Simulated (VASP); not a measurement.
# HgPt (P4/mmm) in VASP: a series of runs

The runs below take HgPt through single point, with PBEsol.

All numbers are computed with VASP 6.6.1; they aren't measurements. Logs are shortened: lines on timing, memory, paths and dates and some standing lists are left out, and cuts for length are marked.

## (1) The cell of the first run

The structure is tetragonal, space group P4/mmm (No. 123). Conventional cell: a = 2.971 Å, b = 2.971 Å, c = 3.710 Å, α = 90.00°, β = 90.00°, γ = 90.00°. Hg (site symmetry 4/mmm) has 8 Pt at 2.80 Å and 6 Hg at 2.97 to 3.71 Å within 3.8 Å. Pt (site symmetry 4/mmm) has 8 Hg at 2.80 Å and 6 Pt at 2.97 to 3.71 Å within 3.8 Å.

## (2) Single point, PBEsol (strain +0.000 along x and y, -0.030 along z)

The input, INCAR:

```
SYSTEM = HgPt
PREC = Accurate
ENCUT = 520
EDIFF = 1E-6
ISMEAR = 0
SIGMA = 0.15
LREAL = .FALSE.
LASPH = .TRUE.
NELM = 80
ALGO = Fast
ISIF = 2
LWAVE = .FALSE.
LCHARG = .FALSE.
GGA = PS
NBANDS = 18
```

The input, KPOINTS:

```
Automatic mesh
0
G
  16 16 12
  0 0 0
```

The input, POSCAR:

```
HgPt
1.0
    2.9710000000      0.0000000000      0.0000000000
    0.0000000000      2.9710000000      0.0000000000
    0.0000000000      0.0000000000      3.7102500000
Hg Pt
1 1
Direct
    0.0000000000      0.0000000000      0.0000000000
    0.5000000000      0.5000000000      0.5000000000
```

Potentials or basis: VASP PAW PBE potentials, release 64 (Hg, Pt).

Started as:

```bash
cat potpaw_PBE.64/Hg/POTCAR potpaw_PBE.64/Pt/POTCAR > POTCAR
mpirun -np 1 vasp_std > vasp.out
```

OUTCAR:

```text
SYSTEM = HgPt
   PREC = Accurate
   ENCUT = 520
   EDIFF = 1E-6
   ISMEAR = 0
   LREAL = .FALSE.
   LASPH = .TRUE.
   NELM = 80
   ISIF = 2
   GGA = PS

 ion  position               nearest neighbor table
   1  0.000  0.000  0.000-   2 2.80   2 2.80   2 2.80   2 2.80   2 2.80   2 2.80   2 2.80   2 2.80

   2  0.500  0.500  0.500-   1 2.80   1 2.80   1 2.80   1 2.80   1 2.80   1 2.80   1 2.80   1 2.80

  LATTYP: Found a simple tetragonal cell.
 ALAT       =     2.9710000000
 C/A-ratio  =     1.2488219455

  Lattice vectors:

 A1 = (   2.9710000000,   0.0000000000,   0.0000000000)
 A2 = (   0.0000000000,   2.9710000000,   0.0000000000)
 A3 = (   0.0000000000,   0.0000000000,   3.7102500000)

Analysis of symmetry for initial positions (statically):
=====================================================================
 Subroutine PRICEL returns:
 Original cell was already a primitive cell.

 Routine SETGRP: Setting up the symmetry group for a
 simple tetragonal supercell.

 Subroutine GETGRP returns: Found 16 space group operations
 (whereof 16 operations were pure point group operations)
 out of a pool of 16 trial point group operations.

The static configuration has the point symmetry D_4h.

Analysis of symmetry for dynamics (positions and initial velocities):
=====================================================================
 Subroutine PRICEL returns:
 Original cell was already a primitive cell.

 Routine SETGRP: Setting up the symmetry group for a
 simple tetragonal supercell.

 Subroutine GETGRP returns: Found 16 space group operations
 (whereof 16 operations were pure point group operations)
 out of a pool of 16 trial point group operations.

The dynamic configuration has the point symmetry D_4h.

 Subroutine INISYM returns: Found 16 space group operations
 (whereof 16 operations are pure point group operations),
 and found     1 'primitive' translations

----------------------------------------------------------------------------------------

                                     Primitive cell

  volume of cell :      32.7498

  direct lattice vectors                    reciprocal lattice vectors
     2.971000000  0.000000000  0.000000000     0.336587008  0.000000000  0.000000000
     0.000000000  2.971000000  0.000000000     0.000000000  0.336587008  0.000000000
     0.000000000  0.000000000  3.710250000     0.000000000  0.000000000  0.269523617

  length of vectors
     2.971000000  2.971000000  3.710250000     0.336587008  0.336587008  0.269523617

  position of ions in fractional coordinates (direct lattice)
     0.000000000  0.000000000  0.000000000
     0.500000000  0.500000000  0.500000000

  ion indices of the primitive-cell ions
   primitive index   ion index
                 1           1
                 2           2

----------------------------------------------------------------------------------------

 KPOINTS: Automatic mesh

Automatic generation of k-mesh.
 Grid dimensions read from file:
 generate k-points for:   16   16   12

 Generating k-lattice:

  Cartesian coordinates                     Fractional coordinates (reciprocal lattice)
     0.021036688  0.000000000  0.000000000     0.062500000  0.000000000  0.000000000
     0.000000000  0.021036688  0.000000000     0.000000000  0.062500000  0.000000000
     0.000000000  0.000000000  0.022460301     0.000000000  0.000000000  0.083333333

  Length of vectors
     0.021036688  0.021036688  0.022460301

  Shift w.r.t. Gamma in fractional coordinates (k-lattice)
     0.000000000  0.000000000  0.000000000

 Subroutine IBZKPT returns following result:
 ===========================================

 Found    315 irreducible k-points:

 Following reciprocal coordinates:
            Coordinates               Weight
  0.000000  0.000000  0.000000      1.000000
  0.062500  0.000000  0.000000      4.000000
  0.125000  0.000000  0.000000      4.000000
  0.187500  0.000000  0.000000      4.000000
  0.250000  0.000000  0.000000      4.000000
  0.312500  0.000000  0.000000      4.000000
[... 16 lines left out ...]
  0.437500  0.125000  0.000000      8.000000
  0.500000  0.125000  0.000000      4.000000
 [... further k-points ...]
   k-points           NKPTS =    315   k-points in BZ     NKDIM =    315   number of bands    NBANDS=     18
   number of dos      NEDOS =    301   number of ions     NIONS =      2
   total plane-waves  NPLWV =  16128
   dimension x,y,z NGX =    24 NGY =   24 NGZ =   28
   dimension x,y,z NGXF=    48 NGYF=   48 NGZF=   56
   ions per type =               1   1
   NGX,Y,Z   is equivalent  to a cutoff of  13.43, 13.43, 12.55 a.u.
   NGXF,Y,Z  is equivalent  to a cutoff of  26.86, 26.86, 25.09 a.u.
 SYSTEM =  HgPt
   PREC   = accura    normal or accurate (medium, high low for compatibility)
   ISTART =      0    job   : 0-new  1-cont  2-samecut
   ICHARG =      2    charge: 1-file 2-atom 10-const
   ISPIN  =      1    spin polarized calculation?
   LNONCOLLINEAR =      F non collinear calculations
   LSORBIT =      F    spin-orbit coupling
   LASPH  =      T    aspherical Exc in radial PAW
   ENCUT  =  520.0 eV  38.22 Ry    6.18 a.u.   5.52  5.52  6.90*2*pi/ulx,y,z
   NELM   =     80;   NELMIN=  2; NELMDL= -5     # of ELM steps
   EDIFF  = 0.1E-05   stopping-criterion for ELM
   LREAL  =      F    real-space projection
   EDIFFG = 0.1E-04   stopping-criterion for IOM
   NSW    =      0    number of steps for IOM
   IBRION =     -1    ionic relax: 0-MD 1-quasi-New 2-CG
   NFREE  =      0    steps in history (QN), initial steepest desc. (CG)
   ISIF   =      2    stress and relaxation
   ISYM   =      2    0-nonsym 1-usesym 2-fastsym
   POTIM  = 0.5000    time-step for ionic-motion
   TEBEG  =    0.0;   TEEND  =   0.0 temperature during run
   PSTRESS=    0.0 pullay stress
   NELECT =      22.0000    total number of electrons
   NUPDOWN=      -1.0000    fix difference up-down
   EMIN   =  10.00;   EMAX   =-10.00  energy-range for DOS
   EFERMI =   0.00;   METHOD = LEGACY
   ISMEAR =     0;   SIGMA  =   0.15  broadening in eV -4-tet -1-fermi 0-gaus
   EFERMI_NEDOS =   21; number of points for ismear=-14 and -15
   IALGO  =     68    algorithm
   IMIX   =      4    mixing-type and parameters
     AMIX     =   0.40;   BMIX     =  1.00
     AMIX_MAG =   1.60;   BMIX_MAG =  1.00
  volume/ion in A,a.u.               =      16.37       110.50
  Fermi-wavevector in a.u.,A,eV,Ry     =   1.433770  2.709433 27.969458  2.055697
  Thomas-Fermi vector in A             =   2.553252
   LORBIT       =      0    0 simple, 1 ext, 2 COOP (PROOUT), +10 PAW based schemes
   GGA     = PS    functional components
   LHFCALC =     F    Hartree Fock is set to
   AEXX    =    0.0000 exact exchange contribution
   IVDW    =     0    specifies the selected vdW correction
   LEPSILON=     F    determine dielectric tensor
   LRPA    =     F    only Hartree local field effects (RPA)
 non-spin polarized calculation
 RMM-DIIS sequential band-by-band and
 Gauss-broadening in eV      SIGMA  =   0.15
  energy-cutoff  :      520.00
  volume of cell :       32.75
 maximum number of plane-waves:       910
 NGX is ok and might be reduce to    24
   NGX = 11   NGY = 11   NGZ = 13

 number of electron      22.0000000 magnetization

 Free energy of the ion-electron system (eV)
  ---------------------------------------------------
  ext. energy  EPLUGINS =         0.00000000
  ---------------------------------------------------
  free energy    TOTEN  =        -7.46899358 eV

  energy without entropy =       -7.46337648  energy(sigma->0) =       -7.46618503

 E-fermi :   7.8426     XC(G=0): -13.1264

 val. band max:        7.8376079640   @ k =   0.5000   0.4375   0.0833
 cond. band min:       7.8624539394   @ k =   0.2500   0.0000   0.3333
 fundamental gap:      0.0248459754
 Fermi energy:         7.8426297352

 k-point     1 :       0.0000    0.0000    0.0000
  band No.  band energies     occupation
      1      -3.2679      2.00000
      2      -1.2310      2.00000
      3      -1.0853      2.00000
      4       0.5210      2.00000
      5       0.5210      2.00000
      6       1.1844      2.00000
[... 10 lines left out ...]
     17      23.6316      0.00000
     18      25.6935      0.00000

 k-point     2 :       0.0625    0.0000    0.0000
  band No.  band energies     occupation
      1      -3.1804      2.00000
      2      -1.1912      2.00000
      3      -1.0432      2.00000
      4       0.4931      2.00000
      5       0.5370      2.00000
      6       1.1572      2.00000
[... 10 lines left out ...]
     17      23.8672      0.00000
     18      25.3159      0.00000

 k-point     3 :       0.1250    0.0000    0.0000
  band No.  band energies     occupation
      1      -2.9231      2.00000
      2      -1.0925      2.00000
      3      -0.9032      2.00000
      4       0.4146      2.00000
      5       0.5834      2.00000
      6       1.0808      2.00000
[... 10 lines left out ...]
     17      23.9297      0.00000
     18      24.8910      0.00000

 k-point     4 :       0.1875    0.0000    0.0000
  band No.  band energies     occupation
      1      -2.5151      2.00000
      2      -0.9598      2.00000
      3      -0.6572      2.00000
      4       0.2995      2.00000
      5       0.6549      2.00000
      6       0.9686      2.00000
[... 10 lines left out ...]
     17      23.3173      0.00000
     18      24.7501      0.00000

 k-point     5 :       0.2500    0.0000    0.0000
  band No.  band energies     occupation
      1      -1.9988      2.00000
      2      -0.7906      2.00000
      3      -0.3261      2.00000
      4       0.1675      2.00000
      5       0.7424      2.00000
      6       0.8396      2.00000
[... 10 lines left out ...]
     17      23.4158      0.00000
     18      24.4948      0.00000

 k-point     6 :       0.3125    0.0000    0.0000
  band No.  band energies     occupation
      1      -1.4663      2.00000
      2      -0.5684      2.00000
      3       0.0391      2.00000
      4       0.0782      2.00000
      5       0.7139      2.00000
      6       0.8339      2.00000
[... 10 lines left out ...]
     17      22.8098      0.00000
     18      24.0912      0.00000

 k-point     7 :       0.3750    0.0000    0.0000
  band No.  band energies     occupation
      1      -1.0677      2.00000
      2      -0.2863      2.00000
      3      -0.0670      2.00000
      4       0.5741      2.00000
      5       0.6099      2.00000
      6       0.9150      2.00000
[... 10 lines left out ...]
     17      21.6673      0.00000
     18      23.5425      0.00000

 k-point     8 :       0.4375    0.0000    0.0000
  band No.  band energies     occupation
      1      -0.8646      2.00000
      2      -0.1366      2.00000
      3      -0.0437      2.00000
      4       0.5415      2.00000
      5       0.9711      2.00000
      6       1.1217      2.00000
[... 10 lines left out ...]
     17      22.6529      0.00000
     18      23.1077      0.00000
[... 229 lines left out ...]
     17      23.8067      0.00000
     18      25.2308      0.00000

 k-point    20 :       0.2500    0.1250    0.0000
  band No.  band energies     occupation
      1      -1.7010      2.00000
      2      -0.6067      2.00000
      3      -0.2892      2.00000
      4       0.0690      2.00000
      5       0.6005      2.00000
      6       0.7573      2.00000
[... 10 lines left out ...]
     17      23.7986      0.00000
     18      24.8667      0.00000

 k-point    21 :       0.3125    0.1250    0.0000
  band No.  band energies     occupation
      1      -1.2000      2.00000
      2      -0.4493      2.00000
      3      -0.0607      2.00000
      4      -0.0108      2.00000
      5       0.5976      2.00000
      6       0.8034      2.00000
[... 10 lines left out ...]
     17      22.9036      0.00000
     18      23.7725      0.00000

 k-point    22 :       0.3750    0.1250    0.0000
  band No.  band energies     occupation
      1      -0.7956      2.00000
      2      -0.2875      2.00000
      3      -0.1682      2.00000
      4       0.0604      2.00000
      5       0.5882      2.00000
      6       1.2049      2.00000
[... 10 lines left out ...]
     17      21.6307      0.00000
     18      22.7867      0.00000

 k-point    23 :       0.4375    0.1250    0.0000
  band No.  band energies     occupation
      1      -0.5421      2.00000
      2      -0.2387      2.00000
      3      -0.1544      2.00000
      4      -0.0006      2.00000
      5       0.5780      2.00000
      6       1.8202      2.00000
[... 10 lines left out ...]
     17      20.2478      0.00000
     18      22.0561      0.00000

 k-point    24 :       0.5000    0.1250    0.0000
  band No.  band energies     occupation
      1      -0.4492      2.00000
      2      -0.2632      2.00000
      3      -0.0915      2.00000
      4      -0.0548      2.00000
      5       0.5736      2.00000
      6       2.1798      2.00000
[... 10 lines left out ...]
     17      20.3787      0.00000
     18      21.7049      0.00000

 [... further k-points ...]

------------------------ aborting loop because EDIFF is reached ----------------------------------------

  FORCE on cell =-STRESS in cart. coord.  units (eV):
  Direction    XX          YY          ZZ          XY          YZ          ZX
  --------------------------------------------------------------------------------------
  -------------------------------------------------------------------------------------
  Total        2.0607643      2.0607643      2.6799524      0.0000000      0.0000000      0.0000000
  in kB      100.8162254    100.8162254    131.1079997      0.0000000      0.0000000      0.0000000
  external PRESSURE =     110.9134835 kB  Pullay stress =       0.0000000 kB

 VOLUME and BASIS-vectors are now :
 -----------------------------------------------------------------------------
  energy-cutoff  :      520.00
  volume of cell :       32.75
      direct lattice vectors                 reciprocal lattice vectors
     2.971000000  0.000000000  0.000000000     0.336587008  0.000000000  0.000000000
     0.000000000  2.971000000  0.000000000     0.000000000  0.336587008  0.000000000
     0.000000000  0.000000000  3.710250000     0.000000000  0.000000000  0.269523617

 POSITION                                       TOTAL-FORCE (eV/Angst)
 -----------------------------------------------------------------------------------
      0.00000      0.00000      0.00000         0.000000      0.000000      0.000000
      1.48550      1.48550      1.85512         0.000000      0.000000      0.000000
 -----------------------------------------------------------------------------------
    total drift:                                0.000000      0.000000     -0.000000

  FREE ENERGIE OF THE ION-ELECTRON SYSTEM (eV)
  ---------------------------------------------------
  free  energy   TOTEN  =        -7.4689935828 eV

  energy  without entropy=       -7.4633764830  energy(sigma->0) =       -7.46618503
```

Run time: 94 s. Hardware: 1 thread of Intel Xeon Platinum 8259CL at 2.50GHz (Skylake/Cascade Lake), shared host; peak memory 0.3 GiB.

What came out:

```
Free energy            : -7.4690 eV
Pressure               : 11.1 GPa
Band gap on the k mesh : zero (bands 11 and 12 overlap by 3.95 eV)
```

Stress tensor (GPa, compression positive):
```
10.08  0.00  0.00
 0.00 10.08  0.00
 0.00  0.00 13.11
```

Caveat: the cell differs from its parent crystal (strain +0.000 along x and y, -0.030 along z); the cell stands under pressure; the PAW data sets were made with another functional, which shifts forces and pressure a little; spin-orbit coupling is left out, which moves the levels of the heavy elements.

## (3) Single point, PBEsol (strain -0.015 along x and y, +0.000 along z)

The input, INCAR:

```
ALGO = Fast ; EDIFF = 1E-7
ENCUT = 520 ; GGA = PS
ISIF = 2 ; ISMEAR = 0
LASPH = T ; LCHARG = F
LREAL = F ; LWAVE = F
NBANDS = 18 ; NELM = 80
PREC = Accurate ; SIGMA = 0.15
```

The input, KPOINTS:

```
k-points
0
Gamma
  16 16 12
```

The input, POSCAR:

```
HgPt
1.0
    2.9264350000      0.0000000000      0.0000000000
    0.0000000000      2.9264350000      0.0000000000
    0.0000000000      0.0000000000      3.8250000000
Hg Pt
1 1
Direct
    0.0000000000      0.0000000000      0.0000000000
    0.5000000000      0.5000000000      0.5000000000
```

Potentials or basis: VASP PAW PBE potentials, release 64 (Hg, Pt).

Started as:

```bash
cat potpaw_PBE.64/Hg/POTCAR potpaw_PBE.64/Pt/POTCAR > POTCAR
mpirun -np 1 vasp_std > vasp.out
```

It took 1.8 min on 1 thread of Intel Xeon Platinum 8259CL at 2.50GHz (Skylake/Cascade Lake), shared host; peak memory 0.3 GiB.

It converged, with:

```
Free energy            : -7.4800 eV
Pressure               : 10.9 GPa
Band gap on the k mesh : zero (bands 11 and 12 overlap by 3.99 eV)
```

Stress tensor (GPa, compression positive):
```
10.81  0.00  0.00
 0.00 10.81  0.00
 0.00  0.00 11.13
```

Levels at points of the mesh, in eV from the Fermi level:
```csv
k point,band 9,band 10,band 11,band 12,band 13,band 14
"(0.00, 0.00, 0.00)",-1.20,-1.20,-0.90,1.26,6.81,8.62
"(0.50, 0.00, 0.00)",-3.49,-2.51,-1.79,0.91,8.75,9.90
"(0.50, 0.50, 0.00)",-1.47,-0.26,-0.26,0.04,4.34,5.63
"(0.00, 0.00, 0.50)",-2.58,-2.32,-2.32,-1.07,13.98,13.98
"(0.50, 0.00, 0.50)",-1.62,-1.43,-1.20,-1.09,2.79,3.32
"(0.50, 0.50, 0.50)",-1.80,0.05,1.87,5.41,6.05,6.05
```

Caveat: the cell differs from its parent crystal (strain -0.015 along x and y, +0.000 along z); the cell stands under pressure; the PAW data sets were made with another functional, which shifts forces and pressure a little; spin-orbit coupling is left out, which moves the levels of the heavy elements.

## (4) Single point, PBEsol (strain +0.000 along x and y, -0.015 along z)

The input, INCAR:

```
SYSTEM = HgPt
PREC = Accurate
ENCUT = 520
EDIFF = 1E-7
ISMEAR = 0
SIGMA = 0.15
LREAL = .FALSE.
LASPH = .TRUE.
NELM = 60
ALGO = Fast
ISIF = 2
LWAVE = .FALSE.
LCHARG = .FALSE.
GGA = PS
NBANDS = 18
```

The input, KPOINTS:

```
regular mesh
0
G
  16 16 12
  0 0 0
```

The input, POSCAR:

```
HgPt
1.0
    2.9710000000      0.0000000000      0.0000000000
    0.0000000000      2.9710000000      0.0000000000
    0.0000000000      0.0000000000      3.7676250000
Hg Pt
1 1
Direct
    0.0000000000      0.0000000000      0.0000000000
    0.5000000000      0.5000000000      0.5000000000
```

Started as:

```bash
cat potpaw_PBE.64/Hg/POTCAR potpaw_PBE.64/Pt/POTCAR > POTCAR
mpirun -np 1 vasp_std > vasp.out
```

It took 1.7 min on 1 thread of Intel Xeon Platinum 8259CL at 2.50GHz (Skylake/Cascade Lake), shared host; peak memory 0.3 GiB.

Results (log left out):

* Free energy: -7.5042 eV
* Pressure: 7.6 GPa
* Band gap on the k mesh: zero (bands 11 and 12 overlap by 3.95 eV)

Stress tensor (GPa, compression positive):
```
6.88 0.00 0.00
0.00 6.88 0.00
0.00 0.00 8.91
```

Levels at points of the mesh, in eV from the Fermi level:
```tsv
k point	band 8	band 9	band 10	band 11	band 12	band 13	band 14	band 15
(0.00, 0.00, 0.00)	-3.07	-1.25	-1.25	-1.01	1.67	7.08	8.20	8.20
(0.50, 0.00, 0.00)	-4.03	-3.67	-2.57	-1.85	0.67	9.04	10.17	10.47
(0.50, 0.50, 0.00)	-1.55	-1.55	-0.40	-0.40	-0.15	4.10	5.19	9.53
(0.00, 0.00, 0.50)	-4.58	-2.41	-2.41	-2.37	-1.21	13.73	13.73	14.08
(0.50, 0.00, 0.50)	-2.04	-1.61	-1.43	-1.24	-1.12	2.77	3.13	13.30
(0.50, 0.50, 0.50)	-4.68	-1.72	-0.14	1.58	5.00	5.96	5.96	6.17
```

Caveat: the cell differs from its parent crystal (strain +0.000 along x and y, -0.015 along z); the cell stands under pressure; the PAW data sets were made with another functional, which shifts forces and pressure a little; spin-orbit coupling is left out, which moves the levels of the heavy elements.

## (5) Summary

```csv
cell,further INCAR settings,gap on the mesh (eV),pressure (GPa)
"a = 2.971, b = 2.971, c = 3.710 Å, 2 atoms",ALGO = Fast; EDIFF = 1e-06; NBANDS = 18,none,11.1
"a = 2.926, b = 2.926, c = 3.825 Å, 2 atoms",ALGO = Fast; EDIFF = 1e-07; NBANDS = 18,none,10.9
"a = 2.971, b = 2.971, c = 3.768 Å, 2 atoms",ALGO = Fast; EDIFF = 1e-07; NBANDS = 18,none,7.6
```

Alike in all rows: task single point; level PBEsol; potentials or basis VASP PAW PBE potentials, release 64 (Hg, Pt); no spin polarisation; k mesh 16 × 16 × 12; cutoff (eV) 520; smearing gaussian 0.15 eV.

Caveats: the cell stands under pressure; the PAW data sets were made with another functional, which shifts forces and pressure a little; spin-orbit coupling is left out, which moves the levels of the heavy elements.

Total energies depend on the potentials used, so only differences within one code and one set of settings carry meaning.

The gap in the log of VASP goes by the Fermi energy; the results here count the filled bands.